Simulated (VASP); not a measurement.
# PbAu5 (P4/mmm) in VASP: single point with PBEsol

Aim: the single point of PbAu5 with PBEsol.

Program: VASP 6.6.1. These are calculated values, not measurements. Logs are shortened: lines on timing, memory, paths and dates and some standing lists are left out, and cuts for length are marked.

## 1. The cell of the first run

The structure is tetragonal, space group P4/mmm (No. 123). The conventional cell has a = 2.943 Å, b = 2.943 Å, c = 12.289 Å, α = 90.00°, β = 90.00°, γ = 90.00°. Au (site symmetry 4mm) has 12 Au at 2.73 to 3.02 Å within 3.6 Å. Within 3.6 Å of Au (site symmetry 4mm) lie 8 Au at 2.73 to 2.94 Å and 4 Pb at 3.02 Å. Within 4.0 Å of Au (site symmetry 4/mmm) lie 14 Au at 2.94 to 3.95 Å. Pb (site symmetry 4/mmm) has 4 Pb at 2.94 Å and 10 Au at 3.02 to 3.96 Å within 4.0 Å.

## 2. Single point, PBEsol (Hf replaced by Au, lengths x 0.885, strained)

Contents of INCAR:

```
SYSTEM = PbAu5
ALGO = Normal
EDIFF = 1E-7
ENCUT = 520
GGA = PS
ISIF = 2
ISMEAR = 0
LASPH = .TRUE.
LCHARG = .FALSE.
LREAL = .FALSE.
LWAVE = .FALSE.
NBANDS = 44
NELM = 60
PREC = Accurate
SIGMA = 0.1
```

Contents of KPOINTS:

```
k-points
0
G
  6 6 2
  0 0 0
```

Contents of POSCAR:

```
PbAu5
1.0
    2.9434405312      0.0000000000      0.0000000000
    0.0000000000      2.9434405312      0.0000000000
    0.0000000000      0.0000000000     12.2890449820
Au Pb
5 1
Direct
    0.5000000000      0.5000000000      0.3218598331
    0.5000000000      0.5000000000      0.6781401669
    0.0000000000      0.0000000000      0.1782932538
    0.0000000000      0.0000000000      0.8217067462
    0.0000000000      0.0000000000      0.5000000000
    0.5000000000      0.5000000000      0.0000000000
```

Potentials or basis: VASP PAW PBE potentials, release 64 (Au, Pb_d).

Command:

```sh
cat potpaw_PBE.64/Au/POTCAR potpaw_PBE.64/Pb_d/POTCAR > POTCAR
mpirun -np 1 vasp_std > vasp.out
```

OUTCAR:

```text
SYSTEM = PbAu5
   EDIFF = 1E-7
   ENCUT = 520
   GGA = PS
   ISIF = 2
   ISMEAR = 0
   LASPH = .TRUE.
   LREAL = .FALSE.
   NELM = 60
   PREC = Accurate

 ion  position               nearest neighbor table
   1  0.500  0.500  0.322-   3 2.73   3 2.73   3 2.73   3 2.73   5 3.02   5 3.02   5 3.02   5 3.02

   2  0.500  0.500  0.678-   4 2.73   4 2.73   4 2.73   4 2.73   5 3.02   5 3.02   5 3.02   5 3.02

   3  0.000  0.000  0.178-   1 2.73   1 2.73   1 2.73   1 2.73   6 3.02   6 3.02   6 3.02   6 3.02

   4  0.000  0.000  0.822-   2 2.73   2 2.73   2 2.73   2 2.73   6 3.02   6 3.02   6 3.02   6 3.02

   5  0.000  0.000  0.500-   1 3.02   2 3.02   1 3.02   2 3.02   1 3.02   2 3.02   1 3.02   2 3.02

   6  0.500  0.500  0.000-   3 3.02   4 3.02   3 3.02   4 3.02   3 3.02   4 3.02   3 3.02   4 3.02

  LATTYP: Found a simple tetragonal cell.
 ALAT       =     2.9434405312
 C/A-ratio  =     4.1750614126

  Lattice vectors:

 A1 = (   2.9434405312,   0.0000000000,   0.0000000000)
 A2 = (   0.0000000000,   2.9434405312,   0.0000000000)
 A3 = (   0.0000000000,   0.0000000000,  12.2890449820)

Analysis of symmetry for initial positions (statically):
=====================================================================
 Subroutine PRICEL returns:
 Original cell was already a primitive cell.

 Routine SETGRP: Setting up the symmetry group for a
 simple tetragonal supercell.

 Subroutine GETGRP returns: Found 16 space group operations
 (whereof 16 operations were pure point group operations)
 out of a pool of 16 trial point group operations.

The static configuration has the point symmetry D_4h.

Analysis of symmetry for dynamics (positions and initial velocities):
=====================================================================
 Subroutine PRICEL returns:
 Original cell was already a primitive cell.

 Routine SETGRP: Setting up the symmetry group for a
 simple tetragonal supercell.

 Subroutine GETGRP returns: Found 16 space group operations
 (whereof 16 operations were pure point group operations)
 out of a pool of 16 trial point group operations.

The dynamic configuration has the point symmetry D_4h.

 Subroutine INISYM returns: Found 16 space group operations
 (whereof 16 operations are pure point group operations),
 and found     1 'primitive' translations

----------------------------------------------------------------------------------------

                                     Primitive cell

  volume of cell :     106.4703

  direct lattice vectors                    reciprocal lattice vectors
     2.943440531  0.000000000  0.000000000     0.339738476  0.000000000  0.000000000
     0.000000000  2.943440531  0.000000000     0.000000000  0.339738476  0.000000000
     0.000000000  0.000000000 12.289044982     0.000000000  0.000000000  0.081373288

  length of vectors
     2.943440531  2.943440531 12.289044982     0.339738476  0.339738476  0.081373288

  position of ions in fractional coordinates (direct lattice)
     0.500000000  0.500000000  0.321859833
     0.500000000  0.500000000  0.678140167
     0.000000000  0.000000000  0.178293254
     0.000000000  0.000000000  0.821706746
     0.000000000  0.000000000  0.500000000
     0.500000000  0.500000000  0.000000000

  ion indices of the primitive-cell ions
   primitive index   ion index
                 1           1
                 2           2
                 3           3
                 4           4
                 5           5
                 6           6

----------------------------------------------------------------------------------------

 KPOINTS: k-points

Automatic generation of k-mesh.
 Grid dimensions read from file:
 generate k-points for:    6    6    2

 Generating k-lattice:

  Cartesian coordinates                     Fractional coordinates (reciprocal lattice)
     0.056623079  0.000000000  0.000000000     0.166666667  0.000000000  0.000000000
     0.000000000  0.056623079  0.000000000     0.000000000  0.166666667  0.000000000
     0.000000000  0.000000000  0.040686644     0.000000000  0.000000000  0.500000000

  Length of vectors
     0.056623079  0.056623079  0.040686644

  Shift w.r.t. Gamma in fractional coordinates (k-lattice)
     0.000000000  0.000000000  0.000000000

 Subroutine IBZKPT returns following result:
 ===========================================

 Found     20 irreducible k-points:

 Following reciprocal coordinates:
            Coordinates               Weight
  0.000000  0.000000  0.000000      1.000000
  0.166667  0.000000  0.000000      4.000000
  0.333333  0.000000  0.000000      4.000000
  0.500000  0.000000  0.000000      2.000000
  0.166667  0.166667  0.000000      4.000000
  0.333333  0.166667  0.000000      8.000000
[... 12 lines left out ...]
  0.500000  0.333333  0.500000      4.000000
  0.500000  0.500000  0.500000      1.000000
   k-points           NKPTS =     20   k-points in BZ     NKDIM =     20   number of bands    NBANDS=     44
   number of dos      NEDOS =    301   number of ions     NIONS =      6
   total plane-waves  NPLWV =  55296
   dimension x,y,z NGX =    24 NGY =   24 NGZ =   96
   dimension x,y,z NGXF=    48 NGYF=   48 NGZF=  192
   ions per type =               5   1
   NGX,Y,Z   is equivalent  to a cutoff of  13.56, 13.56, 12.99 a.u.
   NGXF,Y,Z  is equivalent  to a cutoff of  27.11, 27.11, 25.97 a.u.
 SYSTEM =  PbAu5
   PREC   = accura    normal or accurate (medium, high low for compatibility)
   ISTART =      0    job   : 0-new  1-cont  2-samecut
   ICHARG =      2    charge: 1-file 2-atom 10-const
   ISPIN  =      1    spin polarized calculation?
   LNONCOLLINEAR =      F non collinear calculations
   LSORBIT =      F    spin-orbit coupling
   LASPH  =      T    aspherical Exc in radial PAW
   ENCUT  =  520.0 eV  38.22 Ry    6.18 a.u.   5.47  5.47 22.85*2*pi/ulx,y,z
   NELM   =     60;   NELMIN=  2; NELMDL= -5     # of ELM steps
   EDIFF  = 0.1E-06   stopping-criterion for ELM
   LREAL  =      F    real-space projection
   EDIFFG = 0.1E-05   stopping-criterion for IOM
   NSW    =      0    number of steps for IOM
   IBRION =     -1    ionic relax: 0-MD 1-quasi-New 2-CG
   NFREE  =      0    steps in history (QN), initial steepest desc. (CG)
   ISIF   =      2    stress and relaxation
   ISYM   =      2    0-nonsym 1-usesym 2-fastsym
   POTIM  = 0.5000    time-step for ionic-motion
   TEBEG  =    0.0;   TEEND  =   0.0 temperature during run
   PSTRESS=    0.0 pullay stress
   NELECT =      69.0000    total number of electrons
   NUPDOWN=      -1.0000    fix difference up-down
   EMIN   =  10.00;   EMAX   =-10.00  energy-range for DOS
   EFERMI =   0.00;   METHOD = LEGACY
   ISMEAR =     0;   SIGMA  =   0.10  broadening in eV -4-tet -1-fermi 0-gaus
   EFERMI_NEDOS =   21; number of points for ismear=-14 and -15
   IALGO  =     38    algorithm
   IMIX   =      4    mixing-type and parameters
     AMIX     =   0.40;   BMIX     =  1.00
     AMIX_MAG =   1.60;   BMIX_MAG =  1.00
  volume/ion in A,a.u.               =      17.75       119.75
  Fermi-wavevector in a.u.,A,eV,Ry     =   1.416712  2.677198 27.307893  2.007074
  Thomas-Fermi vector in A             =   2.538018
   LORBIT       =      0    0 simple, 1 ext, 2 COOP (PROOUT), +10 PAW based schemes
   GGA     = PS    functional components
   LHFCALC =     F    Hartree Fock is set to
   AEXX    =    0.0000 exact exchange contribution
   IVDW    =     0    specifies the selected vdW correction
   LEPSILON=     F    determine dielectric tensor
   LRPA    =     F    only Hartree local field effects (RPA)
 non-spin polarized calculation
 Gauss-broadening in eV      SIGMA  =   0.10
  energy-cutoff  :      520.00
  volume of cell :      106.47
 maximum number of plane-waves:      2933
 NGX is ok and might be reduce to    24
   NGX = 11   NGY = 11   NGZ = 45

 number of electron      68.9999987 magnetization

 Free energy of the ion-electron system (eV)
  ---------------------------------------------------
  ext. energy  EPLUGINS =         0.00000000
  ---------------------------------------------------
  free energy    TOTEN  =       -22.31574383 eV

  energy without entropy =      -22.30197615  energy(sigma->0) =      -22.30885999

 E-fermi :   9.9197     XC(G=0): -12.7247

 val. band max:        9.9043623591   @ k =   0.1667   0.0000   0.5000
 cond. band min:      10.0177792402   @ k =   0.5000   0.3333   0.0000
 fundamental gap:      0.1134168811
 Fermi energy:         9.9197351949

 k-point     1 :       0.0000    0.0000    0.0000
  band No.  band energies     occupation
      1      -8.1967      2.00000
      2      -7.7130      2.00000
      3      -7.1168      2.00000
      4      -7.1168      2.00000
      5      -6.9561      2.00000
      6      -3.1794      2.00000
[... 36 lines left out ...]
     43      20.5828      0.00000
     44      20.5850      0.00000

 k-point     2 :       0.1667    0.0000    0.0000
  band No.  band energies     occupation
      1      -8.0617      2.00000
      2      -7.5735      2.00000
      3      -7.2496      2.00000
      4      -7.1053      2.00000
      5      -7.0484      2.00000
      6      -2.6806      2.00000
[... 36 lines left out ...]
     43      20.5180      0.00000
     44      20.8656      0.00000

 k-point     3 :       0.3333    0.0000    0.0000
  band No.  band energies     occupation
      1      -7.9189      2.00000
      2      -7.4995      2.00000
      3      -7.2278      2.00000
      4      -7.1903      2.00000
      5      -7.0823      2.00000
      6      -1.1503      2.00000
[... 36 lines left out ...]
     43      19.0508      0.00000
     44      20.3104      0.00000

 k-point     4 :       0.5000    0.0000    0.0000
  band No.  band energies     occupation
      1      -7.8760      2.00000
      2      -7.6177      2.00000
      3      -7.3150      2.00000
      4      -7.0709      2.00000
      5      -6.9854      2.00000
      6       0.5605      2.00000
[... 694 lines left out ...]
     43      16.4923      0.00000
     44      17.0579      0.00000

 k-point    19 :       0.5000    0.3333    0.5000
  band No.  band energies     occupation
      1      -7.7442      2.00000
      2      -7.5541      2.00000
      3      -7.4229      2.00000
      4      -7.1401      2.00000
      5      -6.8034      2.00000
      6       1.8794      2.00000
[... 36 lines left out ...]
     43      15.4725      0.00000
     44      17.2461      0.00000

 k-point    20 :       0.5000    0.5000    0.5000
  band No.  band energies     occupation
      1      -7.8754      2.00000
      2      -7.5333      2.00000
      3      -7.5333      2.00000
      4      -7.0429      2.00000
      5      -6.5871      2.00000
      6       2.4404      2.00000
[... 36 lines left out ...]
     43      15.1400      0.00000
     44      15.2645      0.00000

------------------------ aborting loop because EDIFF is reached ----------------------------------------

  FORCE on cell =-STRESS in cart. coord.  units (eV):
  Direction    XX          YY          ZZ          XY          YZ          ZX
  --------------------------------------------------------------------------------------
  -------------------------------------------------------------------------------------
  Total        8.4489088      8.4489088      5.8487788      0.0000000     -0.0000000      0.0000000
  in kB      127.1400974    127.1400974     88.0130584      0.0000000     -0.0000000      0.0000000
  external PRESSURE =     114.0977510 kB  Pullay stress =       0.0000000 kB

 VOLUME and BASIS-vectors are now :
 -----------------------------------------------------------------------------
  energy-cutoff  :      520.00
  volume of cell :      106.47
      direct lattice vectors                 reciprocal lattice vectors
     2.943440531  0.000000000  0.000000000     0.339738476  0.000000000  0.000000000
     0.000000000  2.943440531  0.000000000     0.000000000  0.339738476  0.000000000
     0.000000000  0.000000000 12.289044982     0.000000000  0.000000000  0.081373288

 POSITION                                       TOTAL-FORCE (eV/Angst)
 -----------------------------------------------------------------------------------
      1.47172      1.47172      3.95535         0.000000      0.000000      2.080738
      1.47172      1.47172      8.33370         0.000000     -0.000000     -2.080738
      0.00000      0.00000      2.19105         0.000000      0.000000     -0.468550
      0.00000      0.00000     10.09799        -0.000000      0.000000      0.468550
      0.00000      0.00000      6.14452         0.000000      0.000000      0.000000
      1.47172      1.47172      0.00000         0.000000      0.000000      0.000000
 -----------------------------------------------------------------------------------
    total drift:                                0.000000     -0.000000     -0.000000

  FREE ENERGIE OF THE ION-ELECTRON SYSTEM (eV)
  ---------------------------------------------------
  free  energy   TOTEN  =       -22.3157438350 eV

  energy  without entropy=      -22.3019761483  energy(sigma->0) =      -22.30885999
```

Run time: 99 s. Hardware: 1 thread of AMD EPYC 7R13, shared host; peak memory 0.26 GiB.

What came out:

```
Free energy            : -22.3157 eV
Pressure               : 11.4 GPa
Largest force          : 2.081 eV/Å
Band gap on the k mesh : zero (an odd number of electrons rules out a gap without spin polarisation)
```

Forces in eV/Å, atoms in the order of the input:
```
Au   0.000  0.000  2.081
Au   0.000  0.000 -2.081
Au   0.000  0.000 -0.469
Au   0.000  0.000  0.469
Au   0.000  0.000  0.000
Pb   0.000  0.000  0.000
```

Caveat: the cell differs from its parent crystal (Hf replaced by Au, lengths x 0.885, strained); the cell stands under pressure; the PAW data sets were made with another functional, which shifts forces and pressure a little; spin-orbit coupling is left out, which moves the levels of the heavy elements.

The gap in the log of VASP goes by the Fermi energy; the results here count the filled bands.